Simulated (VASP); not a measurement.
# YPt2 (Fd-3m) in VASP: further runs

Runs on YPt2. Level: PBEsol. Tasks: relaxation of cell and atoms.

Program: VASP 6.6.1. These are calculated values, not measurements. Logs are shortened: lines on timing, memory, paths and dates and some standing lists are left out, and cuts for length are marked.

### Step 1. The cell of the first run

It takes space group Fd-3m (No. 227, cubic). Conventional cell: a = 7.590 Å, b = 7.590 Å, c = 7.590 Å, α = 90.00°, β = 90.00°, γ = 90.00°. Y (site symmetry -43m) has 12 Pt at 3.15 Å and 4 Y at 3.29 Å within 4.1 Å. Pt (site symmetry -3m) has 6 Pt at 2.68 Å and 6 Y at 3.15 Å within 3.5 Å.

### Step 2. Relaxation of cell and atoms, PBEsol, target pressure 5 GPa, at which the enthalpy is minimised

File INCAR:

```
PREC = Accurate
ENCUT = 600
EDIFF = 1E-7
ISMEAR = 0
SIGMA = 0.15
LREAL = False
LASPH = True
NELM = 60
ALGO = Normal
ISIF = 3
LWAVE = False
LCHARG = False
GGA = PS
IBRION = 2
NSW = 100
EDIFFG = -0.005
PSTRESS = 50.0
```

File KPOINTS:

```
regular mesh
0
Gamma
  5 5 5
```

File POSCAR:

```
YPt2
1.0
    0.0000000000      3.7950000000      3.7950000000
    3.7950000000      0.0000000000      3.7950000000
    3.7950000000      3.7950000000      0.0000000000
Y Pt
2 4
Direct
    0.0000000000      0.0000000000      0.0000000000
    0.2500000000      0.2500000000      0.2500000000
    0.6250000000      0.6250000000      0.6250000000
    0.1250000000      0.6250000000      0.6250000000
    0.6250000000      0.6250000000      0.1250000000
    0.6250000000      0.1250000000      0.6250000000
```

Potentials or basis: VASP PAW PBE potentials, release 64 (Y_sv, Pt).

Started as:

```
> cat potpaw_PBE.64/Y_sv/POTCAR potpaw_PBE.64/Pt/POTCAR > POTCAR
> mpirun -np 1 vasp_std > vasp.out
```

OUTCAR:

```text
PREC = Accurate
   ENCUT = 600
   EDIFF = 1E-7
   ISMEAR = 0
   LREAL = False
   LASPH = True
   NELM = 60
   ISIF = 3
   GGA = PS
   IBRION = 2
   NSW = 100
   EDIFFG = -0.005
   PSTRESS = 50.0

 ion  position               nearest neighbor table
   1  0.000  0.000  0.000-   3 3.15   6 3.15   3 3.15   4 3.15   3 3.15   4 3.15   5 3.15   6 3.15
                             6 3.15   5 3.15   5 3.15   4 3.15   2 3.29   2 3.29   2 3.29   2 3.29
   2  0.250  0.250  0.250-   4 3.15   5 3.15   6 3.15   3 3.15   3 3.15   4 3.15   3 3.15   6 3.15
                             5 3.15   4 3.15   5 3.15   6 3.15   1 3.29   1 3.29   1 3.29   1 3.29
   3  0.625  0.625  0.625-   4 2.68   5 2.68   6 2.68   5 2.68   6 2.68   4 2.68   1 3.15   2 3.15
                             1 3.15   2 3.15   1 3.15   2 3.15
   4  0.125  0.625  0.625-   3 2.68   5 2.68   6 2.68   3 2.68   5 2.68   6 2.68   2 3.15   2 3.15
                             1 3.15   1 3.15   2 3.15   1 3.15
   5  0.625  0.625  0.125-   3 2.68   3 2.68   4 2.68   6 2.68   6 2.68   4 2.68   1 3.15   2 3.15
                             1 3.15   2 3.15   1 3.15   2 3.15
   6  0.625  0.125  0.625-   3 2.68   5 2.68   3 2.68   4 2.68   5 2.68   4 2.68   2 3.15   1 3.15
                             1 3.15   2 3.15   2 3.15   1 3.15

  LATTYP: Found a face centered cubic cell.
 ALAT       =     7.5900000000

  Lattice vectors:

 A1 = (   0.0000000000,   3.7950000000,   3.7950000000)
 A2 = (   3.7950000000,   0.0000000000,   3.7950000000)
 A3 = (   3.7950000000,   3.7950000000,   0.0000000000)

Analysis of symmetry for initial positions (statically):
=====================================================================
 Subroutine PRICEL returns:
 Original cell was already a primitive cell.

 Routine SETGRP: Setting up the symmetry group for a
 face centered cubic supercell.

 Subroutine GETGRP returns: Found 48 space group operations
 (whereof 24 operations were pure point group operations)
 out of a pool of 48 trial point group operations.

The static configuration has the point symmetry T_d .
 The point group associated with its full space group is O_h .

Analysis of symmetry for dynamics (positions and initial velocities):
=====================================================================
 Subroutine PRICEL returns:
 Original cell was already a primitive cell.

 Routine SETGRP: Setting up the symmetry group for a
 face centered cubic supercell.

 Subroutine GETGRP returns: Found 48 space group operations
 (whereof 24 operations were pure point group operations)
 out of a pool of 48 trial point group operations.

The dynamic configuration has the point symmetry T_d .
 The point group associated with its full space group is O_h .

 Subroutine INISYM returns: Found 48 space group operations
 (whereof 24 operations are pure point group operations),
 and found     1 'primitive' translations

----------------------------------------------------------------------------------------

                                     Primitive cell

  volume of cell :     109.3114

  direct lattice vectors                    reciprocal lattice vectors
     0.000000000  3.795000000  3.795000000    -0.131752306  0.131752306  0.131752306
     3.795000000  0.000000000  3.795000000     0.131752306 -0.131752306  0.131752306
     3.795000000  3.795000000  0.000000000     0.131752306  0.131752306 -0.131752306

  length of vectors
     5.366940469  5.366940469  5.366940469     0.228201687  0.228201687  0.228201687

  position of ions in fractional coordinates (direct lattice)
     0.000000000  0.000000000  0.000000000
     0.250000000  0.250000000  0.250000000
     0.625000000  0.625000000  0.625000000
     0.125000000  0.625000000  0.625000000
     0.625000000  0.625000000  0.125000000
     0.625000000  0.125000000  0.625000000

  ion indices of the primitive-cell ions
   primitive index   ion index
                 1           1
                 2           2
                 3           3
                 4           4
                 5           5
                 6           6

----------------------------------------------------------------------------------------

 KPOINTS: regular mesh

Automatic generation of k-mesh.
 Grid dimensions read from file:
 generate k-points for:    5    5    5

 Generating k-lattice:

  Cartesian coordinates                     Fractional coordinates (reciprocal lattice)
    -0.026350461  0.026350461  0.026350461     0.200000000  0.000000000  0.000000000
     0.026350461 -0.026350461  0.026350461     0.000000000  0.200000000  0.000000000
     0.026350461  0.026350461 -0.026350461     0.000000000  0.000000000  0.200000000

  Length of vectors
     0.045640337  0.045640337  0.045640337

  Shift w.r.t. Gamma in fractional coordinates (k-lattice)
     0.000000000  0.000000000  0.000000000

 Subroutine IBZKPT returns following result:
 ===========================================

 Found     10 irreducible k-points:

 Following reciprocal coordinates:
            Coordinates               Weight
  0.000000  0.000000  0.000000      1.000000
  0.200000  0.000000  0.000000      8.000000
  0.400000  0.000000  0.000000      8.000000
  0.200000  0.200000  0.000000      6.000000
  0.400000  0.200000  0.000000     24.000000
 -0.400000  0.200000  0.000000     24.000000
 -0.200000  0.200000  0.000000     12.000000
  0.400000  0.400000  0.000000      6.000000
 -0.400000  0.400000  0.000000     12.000000
 -0.400000  0.400000  0.200000     24.000000
   k-points           NKPTS =     10   k-points in BZ     NKDIM =     10   number of bands    NBANDS=     37
   number of dos      NEDOS =    301   number of ions     NIONS =      6
   total plane-waves  NPLWV = 110592
   dimension x,y,z NGX =    48 NGY =   48 NGZ =   48
   dimension x,y,z NGXF=    96 NGYF=   96 NGZF=   96
   ions per type =               2   4
   NGX,Y,Z   is equivalent  to a cutoff of  14.87, 14.87, 14.87 a.u.
   NGXF,Y,Z  is equivalent  to a cutoff of  29.74, 29.74, 29.74 a.u.
 SYSTEM =  unknown system
   PREC   = accura    normal or accurate (medium, high low for compatibility)
   ISTART =      0    job   : 0-new  1-cont  2-samecut
   ICHARG =      2    charge: 1-file 2-atom 10-const
   ISPIN  =      1    spin polarized calculation?
   LNONCOLLINEAR =      F non collinear calculations
   LSORBIT =      F    spin-orbit coupling
   LASPH  =      T    aspherical Exc in radial PAW
   ENCUT  =  600.0 eV  44.10 Ry    6.64 a.u.  10.72 10.72 10.72*2*pi/ulx,y,z
   NELM   =     60;   NELMIN=  2; NELMDL= -5     # of ELM steps
   EDIFF  = 0.1E-06   stopping-criterion for ELM
   LREAL  =      F    real-space projection
   EDIFFG = -.5E-02   stopping-criterion for IOM
   NSW    =    100    number of steps for IOM
   IBRION =      2    ionic relax: 0-MD 1-quasi-New 2-CG
   NFREE  =      1    steps in history (QN), initial steepest desc. (CG)
   ISIF   =      3    stress and relaxation
   ISYM   =      2    0-nonsym 1-usesym 2-fastsym
   POTIM  = 0.5000    time-step for ionic-motion
   TEBEG  =    0.0;   TEEND  =   0.0 temperature during run
   PSTRESS=   50.0 pullay stress
   NELECT =      62.0000    total number of electrons
   NUPDOWN=      -1.0000    fix difference up-down
   EMIN   =  10.00;   EMAX   =-10.00  energy-range for DOS
   EFERMI =   0.00;   METHOD = LEGACY
   ISMEAR =     0;   SIGMA  =   0.15  broadening in eV -4-tet -1-fermi 0-gaus
   EFERMI_NEDOS =   21; number of points for ismear=-14 and -15
   IALGO  =     38    algorithm
   IMIX   =      4    mixing-type and parameters
     AMIX     =   0.40;   BMIX     =  1.00
     AMIX_MAG =   1.60;   BMIX_MAG =  1.00
  volume/ion in A,a.u.               =      18.22       122.94
  Fermi-wavevector in a.u.,A,eV,Ry     =   1.355138  2.560840 24.985736  1.836400
  Thomas-Fermi vector in A             =   2.482251
   LORBIT       =      0    0 simple, 1 ext, 2 COOP (PROOUT), +10 PAW based schemes
   GGA     = PS    functional components
   LHFCALC =     F    Hartree Fock is set to
   AEXX    =    0.0000 exact exchange contribution
   IVDW    =     0    specifies the selected vdW correction
   LEPSILON=     F    determine dielectric tensor
   LRPA    =     F    only Hartree local field effects (RPA)
 conjugate gradient relaxation of ions
 non-spin polarized calculation
 Gauss-broadening in eV      SIGMA  =   0.15
  energy-cutoff  :      600.00
  volume of cell :      109.31
 maximum number of plane-waves:      3695
 NGX is ok and might be reduce to    48
   NGX = 21   NGY = 21   NGZ = 21

--------------------------------------- Ionic step        1  -------------------------------------------

 number of electron      62.0000003 magnetization

 Free energy of the ion-electron system (eV)
  ---------------------------------------------------
  ext. energy  EPLUGINS =         0.00000000
  ---------------------------------------------------
  free energy    TOTEN  =       -48.20656789 eV

  energy without entropy =      -48.18549227  energy(sigma->0) =      -48.19603008

------------------------ aborting loop because EDIFF is reached ----------------------------------------

  FORCE on cell =-STRESS in cart. coord.  units (eV):
  Direction    XX          YY          ZZ          XY          YZ          ZX
  --------------------------------------------------------------------------------------
  -------------------------------------------------------------------------------------
  Total       -0.0638959     -0.0638959     -0.0638959      0.0000000     -0.0000000     -0.0000000
  in kB       -0.9365224     -0.9365224     -0.9365224      0.0000000     -0.0000000     -0.0000000
  external PRESSURE =     -50.9365224 kB  Pullay stress =      50.0000000 kB
[... 111 lines left out ...]
  enthalpy is  TOTEN    =       -44.8407657905 eV   P V=        3.3259551058

--------------------------------------- Ionic step        4  -------------------------------------------

 number of electron      61.9999998 magnetization

 Free energy of the ion-electron system (eV)
  ---------------------------------------------------
  ext. energy  EPLUGINS =         0.00000000
  ---------------------------------------------------
  free energy    TOTEN  =       -48.16504865 eV

  energy without entropy =      -48.14829514  energy(sigma->0) =      -48.15667189

 E-fermi :   8.6973     XC(G=0): -12.4778

 val. band max:        8.5449403984   @ k =   0.2000   0.2000   0.0000
 cond. band min:       8.7627905384   @ k =   0.4000   0.4000   0.0000
 fundamental gap:      0.2178501400
 Fermi energy:         8.6972988558

 k-point     1 :       0.0000    0.0000    0.0000
  band No.  band energies     occupation
      1     -33.9166      2.00000
      2     -33.7753      2.00000
      3     -14.1308      2.00000
      4     -14.1308      2.00000
      5     -14.1308      2.00000
      6     -13.7473      2.00000
[... 422 lines left out ...]
  FREE ENERGIE OF THE ION-ELECTRON SYSTEM (eV)
  ---------------------------------------------------
  free  energy   TOTEN  =       -48.1650486510 eV

  energy  without entropy=      -48.1482951376  energy(sigma->0) =      -48.15667189

  enthalpy is  TOTEN    =       -44.8407865102 eV   P V=        3.3242621408

 reached required accuracy - stopping structural energy minimisation
```

Wall time 5.5 min (1 thread of Intel Xeon Platinum 8488C (Sapphire Rapids), shared host); peak memory 0.37 GiB.

What came out:

| Property | Result |
| --- | --- |
| Free energy | -48.1650 eV |
| Relaxed volume | 17.75 Å³/atom |
| Relaxed cell | a = 5.321 Å, b = 5.321 Å, c = 5.321 Å, α = 60.00°, β = 60.00°, γ = 60.00° |
| Space group after relaxing (to 0.1 Å) | Fd-3m (No. 227) |
| Energy change on relaxing (the run minimises the enthalpy) | +6.9 meV/atom |
| Ionic steps | 4 |
| Pressure after relaxing | 5.0 GPa |
| Band gap on the k mesh | zero (bands 31 and 32 overlap by 0.73 eV) |

The path:
```
step  energy change (eV)  largest force (eV/Å)  pressure (GPa)  volume (Å³)
   1              0.0000                0.0000           -0.09       109.31
   2              0.4897                0.0000           19.27       100.40
   3              0.0398                0.0000            4.89       106.58
   4              0.0415                0.0000            5.00       106.52
```

Final structure:
```xyz
6
Lattice="0.0000 3.7624 3.7624 3.7624 0.0000 3.7624 3.7624 3.7624 0.0000" Properties=species:S:1:pos:R:3 pbc="T T T"
Y     3.7624    0.0000    3.7624
Y     1.8812    1.8812    1.8812
Pt    4.7030    4.7030    4.7030
Pt    4.7030    2.8218    2.8218
Pt    2.8218    2.8218    4.7030
Pt    2.8218    4.7030    2.8218
```

Caveat: the cell is relaxed towards a set pressure, so the run minimises the enthalpy, not the energy; the PAW data sets were made with another functional, which shifts forces and pressure a little; spin-orbit coupling is left out, which moves the levels of the heavy elements.

### Step 3. Relaxation of cell and atoms, PBEsol, target pressure 10 GPa, at which the enthalpy is minimised

File INCAR:

```
SYSTEM = YPt2
  ALGO = Normal
  EDIFF = 1E-6
  EDIFFG = -0.005
  ENCUT = 600
  GGA = PS
  IBRION = 2
  ISIF = 3
  ISMEAR = 0
  LASPH = .True.
  LCHARG = .False.
  LREAL = .False.
  LWAVE = .False.
  NELM = 100
  NSW = 100
  PREC = Accurate
  PSTRESS = 100.0
  SIGMA = 0.15
```

File KPOINTS:

```
k-points
0
Gamma
  5 5 5
  0 0 0
```

POSCAR is that of step 2.

Potentials or basis: VASP PAW PBE potentials, release 64 (Y_sv, Pt).

Started as:

```
> cat potpaw_PBE.64/Y_sv/POTCAR potpaw_PBE.64/Pt/POTCAR > POTCAR
> mpirun -np 1 vasp_std > vasp.out
```

Run time: 7.6 min. Hardware: 1 thread of Intel Xeon Platinum 8488C (Sapphire Rapids), shared host; peak memory 0.38 GiB.

Results (log left out):

```
Free energy                                                : -48.0543 eV
Relaxed volume                                             : 17.36 Å³/atom
Relaxed cell                                               : a = 5.281 Å, b = 5.281 Å, c = 5.281 Å, α = 60.00°, β = 60.00°, γ = 60.00°
Space group after relaxing (to 0.1 Å)                      : Fd-3m (No. 227)
Energy change on relaxing (the run minimises the enthalpy) : +25.4 meV/atom
Ionic steps                                                : 7
Pressure after relaxing                                    : 10.0 GPa
Band gap on the k mesh                                     : zero (bands 31 and 32 overlap by 0.74 eV)
```

The path:
| step | energy change (eV) | largest force (eV/Å) | pressure (GPa) | volume (Å³) |
| --- | --- | --- | --- | --- |
| 1 | 0.0000 | 0.0000 | -0.09 | 109.31 |
| 2 | 2.1614 | 0.0000 | 47.81 | 92.15 |
| 3 | 0.1380 | 0.0000 | 9.48 | 104.37 |
| 4 | 0.1498 | 0.0000 | 9.91 | 104.18 |
| 5 | 0.1562 | 0.0000 | 10.14 | 104.07 |
| 6 | 0.1439 | 0.0000 | 9.70 | 104.27 |
| 7 | 0.1522 | 0.0000 | 10.00 | 104.14 |

Final structure:
```xyz
6
Lattice="0.0000 3.7342 3.7342 3.7342 0.0000 3.7342 3.7342 3.7342 0.0000" Properties=species:S:1:pos:R:3 pbc="T T T"
Y     0.0000    0.0000    0.0000
Y     1.8671    1.8671    1.8671
Pt    4.6677    4.6677    4.6677
Pt    4.6677    2.8006    2.8006
Pt    2.8006    2.8006    4.6677
Pt    2.8006    4.6677    2.8006
```

Levels at points of the mesh, in eV from the Fermi level:
```
           k point  band 29  band 30  band 31  band 32  band 33  band 34
(0.00, 0.00, 0.00)    -0.47    -0.47    -0.47     0.52     0.72     0.72
```

Caveat: the cell is relaxed towards a set pressure, so the run minimises the enthalpy, not the energy; the PAW data sets were made with another functional, which shifts forces and pressure a little; spin-orbit coupling is left out, which moves the levels of the heavy elements.

The gap in the log of VASP goes by the Fermi energy; the results here count the filled bands.